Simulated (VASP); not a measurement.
WO3 in VASP 6.6.1, single-point calculation

INCAR

```
NSW = 0
IBRION = -1
LWAVE = .FALSE.
NELM = 98
SIGMA = 0.02
ICHARG = 1
ISIF = 2
PREC = Accurate
EDIFF = 1E-7
LREAL = .FALSE.
ENCUT = 520
LASPH = .TRUE.
ISMEAR = -1
LCHARG = .FALSE.
GGA = PE
NBANDS = 24
```

KPOINTS

```
KPOINTS created by Atomic Simulation Environment
0
Gamma
6 6 6
0 0 0
```

POSCAR

```
W  O
 1.0000000000000000
     3.7182237491999999    0.0000000000000000    0.0000000000000000
     0.0000000000000000    3.7182237491999999    0.0000000000000000
     0.0000000000000000    0.0000000000000000    3.7182237491999999
 W   O
   1   3
Cartesian
  0.0000000000000000  0.0000000000000000  0.0000000000000000
  0.0000000000000000  0.0000000000000000  1.8591118745999999
  0.0000000000000000  1.8591118745999999  0.0000000000000000
  1.8591118745999999  0.0000000000000000  0.0000000000000000
```

The recommended PBE PAW datasets give the neutral cell 32 valence electrons.

Command

```
mpirun -np 1 vasp_std
```

OSZICAR

```
N       E                     dE             d eps       ncg     rms          rms(c)
DAV:   1     0.285913095149E+03    0.28591E+03   -0.16899E+04   960   0.139E+03
DAV:   2    -0.284646702875E+02   -0.31438E+03   -0.29543E+03  1144   0.399E+02
DAV:   3    -0.448659922182E+02   -0.16401E+02   -0.16309E+02  1200   0.948E+01
DAV:   4    -0.450315782427E+02   -0.16559E+00   -0.16557E+00  1024   0.106E+01
DAV:   5    -0.450335162651E+02   -0.19380E-02   -0.19379E-02  1208   0.111E+00    0.550E+01
DAV:   6    -0.362542517947E+02    0.87793E+01   -0.25203E+01  1000   0.503E+01    0.119E+01
DAV:   7    -0.360547419520E+02    0.19951E+00   -0.18272E+00  1008   0.124E+01    0.138E+01
DAV:   8    -0.360259354310E+02    0.28807E-01   -0.38558E-01  1000   0.811E+00    0.773E+00
DAV:   9    -0.359540852285E+02    0.71850E-01   -0.63774E-02  1024   0.335E+00    0.142E+00
DAV:  10    -0.359520393285E+02    0.20459E-02   -0.50767E-03  1160   0.659E-01    0.189E-01
DAV:  11    -0.359519656825E+02    0.73646E-04   -0.10750E-03  1112   0.319E-01    0.904E-02
DAV:  12    -0.359520000455E+02   -0.34363E-04   -0.11549E-04  1056   0.974E-02    0.126E-01
DAV:  13    -0.359519800406E+02    0.20005E-04   -0.50212E-05  1024   0.900E-02    0.565E-03
DAV:  14    -0.359519808442E+02   -0.80364E-06   -0.22184E-06  1176   0.122E-02    0.702E-03
DAV:  15    -0.359519808954E+02   -0.51136E-07   -0.17887E-07   832   0.496E-03
   1 F= -.35951981E+02 E0= -.35951981E+02  d E =-.124689E-08
```

From OUTCAR

```
k-points           NKPTS =     20   k-points in BZ     NKDIM =     20   number of bands    NBANDS=     24

   NELECT =      32.0000    total number of electrons

   dimension x,y,z NGX =    28 NGY =   28 NGZ =   28
   dimension x,y,z NGXF=    56 NGYF=   56 NGZF=   56

  energy-cutoff  :      520.00
  volume of cell :       51.41
      direct lattice vectors                 reciprocal lattice vectors
     3.718223749  0.000000000  0.000000000     0.268945622  0.000000000  0.000000000
     0.000000000  3.718223749  0.000000000     0.000000000  0.268945622  0.000000000
     0.000000000  0.000000000  3.718223749     0.000000000  0.000000000  0.268945622

 k-points in reciprocal lattice and weights: KPOINTS created by Atomic Simulation Env
   0.00000000  0.00000000  0.00000000       0.005
   0.16666667  0.00000000  0.00000000       0.028
   0.33333333  0.00000000  0.00000000       0.028
   0.50000000  0.00000000  0.00000000       0.014
   0.16666667  0.16666667  0.00000000       0.056
   0.33333333  0.16666667  0.00000000       0.111
   0.50000000  0.16666667  0.00000000       0.056
   0.33333333  0.33333333  0.00000000       0.056
   ...

 E-fermi :   2.6420

 k-point     1 :       0.0000    0.0000    0.0000
  band No.  band energies     occupation
      1     -72.3240      2.00000
      2     -36.6036      2.00000
      3     -36.6036      2.00000
      4     -36.6036      2.00000
      5     -16.5136      2.00000
      6     -15.7131      2.00000
      7     -15.7131      2.00000
      8      -0.8713      2.00000
      9      -0.8713      2.00000
     10      -0.8713      2.00000
     11       0.9564      2.00000
     12       0.9564      2.00000
     13       0.9564      2.00000
     14       1.1940      2.00000
     15       1.1940      2.00000
     16       1.1940      2.00000
     17       2.9903      0.00000
     18       2.9903      0.00000
     19       2.9903      0.00000
     20       8.7240      0.00000
     21       8.7240      0.00000
     22       9.2297      0.00000
     23      16.8801      0.00000
     24      16.8801      0.00000

 k-point     2 :       0.1667    0.0000    0.0000
  band No.  band energies     occupation
      1     -72.3237      2.00000
      2     -36.6304      2.00000
      3     -36.6024      2.00000
      4     -36.6024      2.00000
      5     -16.3830      2.00000
      6     -15.7067      2.00000
      7     -15.4597      2.00000
      8      -1.7890      2.00000
      9      -0.9694      2.00000
     10      -0.9694      2.00000
     11       0.2481      2.00000
     12       0.2481      2.00000
     13       0.3780      2.00000
     14       0.8693      2.00000
     15       1.1301      2.00000
     16       1.1301      2.00000
     17       3.0065      0.00000
     18       4.2387      0.00000
     19       4.2387      0.00000
     20       8.7276      0.00000
     21       9.6301      0.00000
     22      10.1900      0.00000
     23      16.1467      0.00000
     24      17.3393      0.00000

 ...

  Total        8.4659763      8.4659763      8.4659763      0.0000000      0.0000000     -0.0000000
  in kB      263.8645629    263.8645629    263.8645629      0.0000000      0.0000000     -0.0000000
  external PRESSURE =     263.8645629 kB  Pullay stress =       0.0000000 kB

 POSITION                                       TOTAL-FORCE (eV/Angst)
 -----------------------------------------------------------------------------------
      0.00000      0.00000      0.00000         0.000000      0.000000      0.000000
      0.00000      0.00000      1.85911         0.000000      0.000000      0.000000
      0.00000      1.85911      0.00000         0.000000      0.000000      0.000000
      1.85911      0.00000      0.00000         0.000000      0.000000      0.000000
 -----------------------------------------------------------------------------------
    total drift:                               -0.000000      0.000000     -0.000000

  FREE ENERGIE OF THE ION-ELECTRON SYSTEM (eV)
  ---------------------------------------------------
  free  energy   TOTEN  =       -35.9519808954 eV

  energy  without entropy=      -35.9519808941  energy(sigma->0) =      -35.95198089
```

It converged. Results: gap between bands v and c on the k mesh 0.71 eV; least direct gap on the k mesh 1.80 eV; pressure 26.4 GPa. Band v is the last that the valence electrons fill when counted band by band, and c is the next.

One setting is odd (density file missing or never updated), but here it hardly changes the result.

On sound settings PBE gives a gap of 0.71 eV on its mesh and a pressure of 26.4 GPa for the intended cell. This run's energy (σ→0) differs from it by 0 meV an atom.

The run took about 22 s on one core of a shared host (Intel Xeon Platinum 8488C) and held 0.16 GiB at most.
